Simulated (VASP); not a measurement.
# Ba8Mg8F31 (a cell with a defect) in VASP: further runs

The runs below take Ba8Mg8F31 (a cell with a defect) through single point, with PBEsol.

Program: VASP 6.6.1. These are calculated values, not measurements. Logs are shortened: lines on timing, memory, paths and dates and some standing lists are left out, and cuts for length are marked.

## Step 1: The cell of the first run

The cell holds a defect, 47 atoms: a = 8.288 Å, b = 11.438 Å, c = 7.474 Å, α = 90.00°, β = 106.09°, γ = 90.00°.

## Step 2: Single point, PBEsol

INCAR

```
PREC = Accurate ; ENCUT = 520
EDIFF = 1E-6 ; ISMEAR = 0
SIGMA = 0.01 ; LREAL = Auto
LASPH = T ; NELM = 60
ALGO = Normal ; ISIF = 2
LWAVE = F ; LCHARG = F
GGA = PS ; NELECT = 312.0
NBANDS = 186
```

KPOINTS

```
Automatic mesh
0
Gamma
  1 1 1
  0.25 0.25 0.25
```

POSCAR

```
Ba8Mg8F31
1.0
    8.2876267800      0.0000000000      0.0000000000
    0.0000000000      0.0000000000    -11.4380916700
   -2.0719067000      7.1811618800      0.0000000000
Ba Mg F
8 8 31
Direct
    0.4205843551      0.3586406822      0.6834917639
    0.0760349660      0.1012459100      0.3102110824
    0.4285220105      0.8652506279      0.7158075651
    0.0746105491      0.6203125665      0.2996295079
    0.9239944814      0.3655700724      0.6976575774
    0.5794205514      0.0994551393      0.3147068730
    0.9289171142      0.8568736187      0.7146945140
    0.5753318335      0.6202416631      0.3037981926
    0.2102342951      0.1304713271      0.8336689940
    0.2674981998      0.3780683111      0.1640277743
    0.2109031084      0.6257690711      0.8225511552
    0.2934668780      0.8771078506      0.1760469992
    0.7062865577      0.1309176428      0.8344426849
    0.8143530252      0.3782915127      0.1657854286
    0.7006438813      0.6260986716      0.8243324825
    0.7939826358      0.8767677589      0.1762993261
    0.1448840233      0.2304199928      0.6073611865
    0.3347351590      0.2475221463      0.3293039538
    0.1596749335     -0.0038916457      0.6698034497
    0.3457804922      0.4782785589      0.3774676083
    0.2741927817      0.2868782743     -0.0459989631
    0.2662816670      0.0345036577      0.0578665412
    0.4556727559      0.1235860003      0.8230219704
    0.0308710943      0.3892739391      0.1244742863
    0.1489685873      0.7321592834      0.6076263247
    0.3340287425      0.7440742080      0.3424321915
    0.1613966562      0.4963251007      0.6462184083
    0.3489132411      0.9757173943      0.4016294366
    0.2376237913      0.7788543104     -0.0438575269
    0.2930158863      0.5232802090      0.0379806227
    0.4547661140      0.6367285916      0.8190483794
    0.0408594392      0.8786775181      0.1640261033
    0.6583939150      0.2305717663      0.6085192164
    0.8280173080      0.2458858594      0.3247049766
    0.6747960364     -0.0035487563      0.6695845436
    0.8430957630      0.4768482503      0.3815910358
    0.7024764956      0.2884435704     -0.0468283553
    0.7621179988      0.0341670631      0.0575916553
    0.9659282550      0.1497168452      0.8650219984
    0.6550906037      0.7330756950      0.6095879849
    0.8363850307      0.7433299405      0.3422123106
    0.6616766715      0.4964977694      0.6489227061
    0.8511181301      0.9743354330      0.4012948111
    0.7405044501      0.7788611297     -0.0429746614
    0.7279872817      0.5248298556      0.0416828091
    0.9628842196      0.6199511426      0.8512029254
    0.5411996780      0.8769337831      0.1663033114
```

Potentials or basis: VASP PAW PBE potentials, release 64 (Ba_sv, Mg, F).

On the command line:

```bash
cat potpaw_PBE.64/Ba_sv/POTCAR potpaw_PBE.64/Mg/POTCAR potpaw_PBE.64/F/POTCAR > POTCAR
mpirun -np 1 vasp_std > vasp.out
```

OUTCAR:

```text
PREC = Accurate
   ENCUT = 520
   EDIFF = 1E-6
   ISMEAR = 0
   LREAL = Auto
   LASPH = T
   NELM = 60
   ISIF = 2
   GGA = PS
   NELECT = 312.0

 ion  position               nearest neighbor table
   1  0.421  0.359  0.683-  20 2.59  42 2.61  27 2.62  33 2.64  17 2.64  37 2.75  21 2.76  18 2.84
                            23 2.87  31 3.33  13 3.49   9 3.49  10 3.74  11 3.80  15 3.81  10 4.13
   2  0.076  0.101  0.310-  17 2.60  43 2.60  28 2.61  34 2.66  18 2.69  32 2.75  19 2.85  38 2.86
                            22 2.88  39 3.24  16 3.43  12 3.44   9 3.77  14 3.82  10 3.83  13 4.01
   3  0.429  0.865  0.716-  28 2.59  19 2.63  35 2.63  40 2.70  25 2.70  31 2.72  29 2.88  44 2.89
                            26 3.02  23 3.05  47 3.24  11 3.49  15 3.49   9 3.76  13 3.77  12 3.88
   4  0.075  0.620  0.300-  41 2.52  26 2.52  25 2.56  20 2.70  36 2.72  27 2.86  24 2.93  32 3.11
                            45 3.18  30 3.21  46 3.22  14 3.48  10 3.49  16 3.70  12 3.70  11 3.76
   5  0.924  0.366  0.698-  42 2.58  27 2.58  36 2.60  33 2.62  17 2.62  39 2.75  34 3.01  24 3.08
                            46 3.11  37 3.12  21 3.13  13 3.54   9 3.54  11 3.76  15 3.76  14 3.83
   6  0.579  0.099  0.315-  33 2.59  43 2.59  28 2.60  34 2.64  18 2.67  47 2.76  35 2.81  38 2.86
                            22 2.87  16 3.43  12 3.43  13 3.75  13 4.03   9 4.04  14 4.05  10 4.06
   7  0.929  0.857  0.715-  19 2.58  35 2.59  40 2.60  25 2.61  43 2.62  29 2.84  44 2.84  46 2.88
                            41 2.97  32 3.24  11 3.47  15 3.48   9 3.86  13 3.87  16 3.87  12 3.91
   8  0.575  0.620  0.304-  41 2.53  26 2.53  40 2.55  20 2.67  36 2.69  45 2.83  30 2.84  42 2.85
                            47 3.10  16 3.71  12 3.71  14 3.71  10 3.71  15 3.74  15 4.00  11 4.01
   9  0.210  0.130  0.834-  19 1.94  22 1.95  17 1.99  21 2.01  23 2.06  39 2.11   1 3.49   5 3.54
                             3 3.76   2 3.77   7 3.86   2 4.03   6 4.04
  10  0.267  0.378  0.164-  21 1.90  24 1.90  18 1.92  20 1.93  30 1.95   4 3.49   8 3.71   1 3.74
                             2 3.83   5 3.84   6 4.06   1 4.13
  11  0.211  0.626  0.823-  27 1.95  30 1.96  25 1.97  29 2.00  31 2.03  46 2.13   7 3.47   3 3.49
                             4 3.76   5 3.76   1 3.80   8 4.01   4 4.03
  12  0.293  0.877  0.176-  26 1.93  29 1.94  28 1.97  22 1.99  32 2.07  47 2.07   6 3.43   2 3.44
                             4 3.70   8 3.71   3 3.88   3 3.90   7 3.91
  13  0.706  0.131  0.834-  35 1.94  38 1.95  33 1.98  37 2.01  23 2.06  39 2.11   1 3.49   5 3.54
                             6 3.75   3 3.77   7 3.87   2 4.01   6 4.03
  14  0.814  0.378  0.166-  37 1.90  24 1.91  34 1.91  36 1.93  45 1.95   4 3.48   8 3.71   2 3.82
                             5 3.83   5 3.85   6 4.05   1 4.14
  15  0.701  0.626  0.824-  42 1.95  45 1.96  40 1.97  44 1.99  31 2.03  46 2.13   7 3.48   3 3.49
                             8 3.74   5 3.76   1 3.81   8 4.00   4 4.02
  16  0.794  0.877  0.176-  44 1.93  41 1.94  43 1.96  38 1.99  32 2.07  47 2.08   6 3.43   2 3.43
                             4 3.70   8 3.71   7 3.87   3 3.91   7 3.92
  17  0.145  0.230  0.607-   9 1.99   2 2.60   5 2.62   1 2.64
  18  0.335  0.248  0.329-  10 1.92   6 2.67   2 2.69   1 2.84
  19  0.160  0.996  0.670-   9 1.94   7 2.58   3 2.63   2 2.85
  20  0.346  0.478  0.377-  10 1.93   1 2.59   8 2.67   4 2.70
  21  0.274  0.287  0.954-  10 1.90   9 2.01   1 2.76   5 3.13
  22  0.266  0.035  0.058-   9 1.95  12 1.99   6 2.87   2 2.88
  23  0.456  0.124  0.823-  13 2.06   9 2.06   1 2.87   3 3.05
[... 261 lines left out ...]
 non-spin polarized calculation
 Gauss-broadening in eV      SIGMA  =   0.01
  energy-cutoff  :      520.00
  volume of cell :      680.74
 maximum number of plane-waves:     18315
 NGX is ok and might be reduce to    64
   NGX = 31   NGY = 43   NGZ = 27

 number of electron     312.0000022 magnetization

 Free energy of the ion-electron system (eV)
  ---------------------------------------------------
  ext. energy  EPLUGINS =         0.00000000
  ---------------------------------------------------
  free energy    TOTEN  =      -267.24671107 eV

  energy without entropy =     -267.24671107  energy(sigma->0) =     -267.24671107

 E-fermi :  -1.3472     XC(G=0):  -9.6712

 val. band max:       -1.4445601098   @ k =  -0.2500   0.2500  -0.2500
 cond. band min:       5.3820561825   @ k =   0.2500   0.2500   0.2500
 fundamental gap:      6.8266162923
 Fermi energy:        -1.3471609879

 k-point     1 :       0.2500    0.2500    0.2500
  band No.  band energies     occupation
      1     -24.5149      2.00000
      2     -24.4046      2.00000
      3     -24.3523      2.00000
      4     -24.3313      2.00000
      5     -24.2699      2.00000
      6     -24.2102      2.00000
[... 160 lines left out ...]
    167       7.4472      0.00000
    168       7.5279      0.00000

 k-point     2 :      -0.2500    0.2500   -0.2500
  band No.  band energies     occupation
      1     -24.5150      2.00000
      2     -24.4036      2.00000
      3     -24.3563      2.00000
      4     -24.3275      2.00000
      5     -24.2706      2.00000
      6     -24.2105      2.00000
[... 160 lines left out ...]
    167       7.4833      0.00000
    168       7.5146      0.00000
 [bands above 168 left out]

------------------------ aborting loop because EDIFF is reached ----------------------------------------

  FORCE on cell =-STRESS in cart. coord.  units (eV):
  Direction    XX          YY          ZZ          XY          YZ          ZX
  --------------------------------------------------------------------------------------
  -------------------------------------------------------------------------------------
  Total        1.1737141      0.4160073      3.4077833     -0.0948525     -0.8905079     -0.0631879
  in kB        2.7624501      0.9791135      8.0205487     -0.2232445     -2.0958967     -0.1487189
  external PRESSURE =       3.9207041 kB  Pullay stress =       0.0000000 kB

 VOLUME and BASIS-vectors are now :
 -----------------------------------------------------------------------------
  energy-cutoff  :      520.00
  volume of cell :      680.74
      direct lattice vectors                 reciprocal lattice vectors
     8.287626780  0.000000000  0.000000000     0.120661804  0.034813308  0.000000000
     0.000000000  0.000000000-11.438091670     0.000000000  0.000000000 -0.087427171
    -2.071906700  7.181161880  0.000000000     0.000000000  0.139253232  0.000000000

 POSITION                                       TOTAL-FORCE (eV/Angst)
 -----------------------------------------------------------------------------------
      2.06951      4.90827     -4.10216        -0.000422      0.071385     -0.000649
     -0.01258      2.22768     -1.15806         0.010323     -0.086159     -0.035485
      2.06834      5.14033     -9.89682         0.002119      0.077004      0.002541
     -0.00246      2.15169     -7.09519         0.005039     -0.138336      0.099650
      6.21224      5.00999     -4.18142         0.002373      0.106899      0.005416
      4.14998      2.25996     -1.13758        -0.011064     -0.092513     -0.031821
[... 39 lines left out ...]
      6.21641      6.11263     -7.09106         0.000199      0.004805      0.018223
      4.14070      1.19425    -10.03045         0.001116     -0.017021      0.036529
 -----------------------------------------------------------------------------------
    total drift:                               -0.004523     -0.016275      0.006215

  FREE ENERGIE OF THE ION-ELECTRON SYSTEM (eV)
  ---------------------------------------------------
  free  energy   TOTEN  =      -267.2467110661 eV

  energy  without entropy=     -267.2467110661  energy(sigma->0) =     -267.24671107
```

stdout:

```text
POSCAR found type information on POSCAR BaMgF
 POSCAR found :  3 types and      47 ions
 scaLAPACK will be used
 -----------------------------------------------------------------------------
|                                                                             |
|                                                                             |
|     You enforced a specific xc type in the INCAR file but a different       |
|     I HOPE YOU KNOW WHAT YOU ARE DOING!                                     |
|                                                                             |
 -----------------------------------------------------------------------------

 LDA part: xc-table for (Slater+PW92), standard interpolation
 POSCAR, INCAR and KPOINTS ok, starting setup
 FFT: planning ... GRIDC
 FFT: planning ... GRID_SOFT
 FFT: planning ... GRID
 WAVECAR not read
 entering main loop
 the old and the new charge density differ
 old charge density:   313.00000 new  312.00000
    0.280E+01
```

It took 5.8 min on 1 thread of Intel Xeon 6975P-C (Granite Rapids), shared host; peak memory 0.74 GiB.

What came out:

```
Free energy   : -267.2467 eV
Largest force : 0.171 eV/Å
```

Forces on the atoms (eV/Å):
```
Ba   0.000  0.071 -0.001
Ba   0.010 -0.086 -0.035
Ba   0.002  0.077  0.003
Ba   0.005 -0.138  0.100
Ba   0.002  0.107  0.005
Ba  -0.011 -0.093 -0.032
Ba  -0.003  0.096  0.004
Ba  -0.005 -0.117  0.084
Mg   0.003 -0.013  0.009
Mg  -0.003  0.007 -0.005
Mg   0.015 -0.009 -0.001
Mg   0.002  0.011  0.005
Mg  -0.002 -0.010  0.009
Mg   0.006  0.010 -0.003
Mg  -0.014 -0.012 -0.002
Mg  -0.002  0.011  0.009
F    0.002  0.057  0.052
F   -0.004 -0.033 -0.090
F    0.011  0.015 -0.122
F   -0.002 -0.064  0.050
F   -0.027  0.046  0.020
F   -0.005 -0.041  0.023
F    0.002  0.016  0.011
F    0.000  0.006  0.022
F    0.021  0.069  0.039
F    0.009 -0.001 -0.160
F    0.011  0.013 -0.116
F   -0.005 -0.053  0.070
F    0.003  0.047  0.032
F   -0.024 -0.042  0.017
F   -0.004  0.026  0.054
F    0.002 -0.020  0.033
F   -0.003  0.053  0.056
F    0.002 -0.022 -0.100
F   -0.012  0.018 -0.113
F    0.001 -0.067  0.047
F    0.026  0.043  0.021
F    0.000 -0.038  0.018
F    0.001  0.023  0.043
F   -0.020  0.070  0.043
F   -0.004 -0.001 -0.161
F   -0.015  0.018 -0.116
F    0.003 -0.042  0.077
F   -0.003  0.039  0.027
F    0.028 -0.033  0.018
F    0.000  0.005  0.018
F    0.001 -0.017  0.037
```

Caveat: the k points lie up to 0.87 Å⁻¹ apart; the cell carries a net charge on a neutralising background, which shifts energy and pressure; the cell is charged against a uniform background, so pressure and absolute levels hang on convention; the PAW data sets were made with another functional, which shifts forces and pressure a little; spin-orbit coupling is left out, which moves the levels of the heavy elements.

(Part 1 of 2 ends here.)
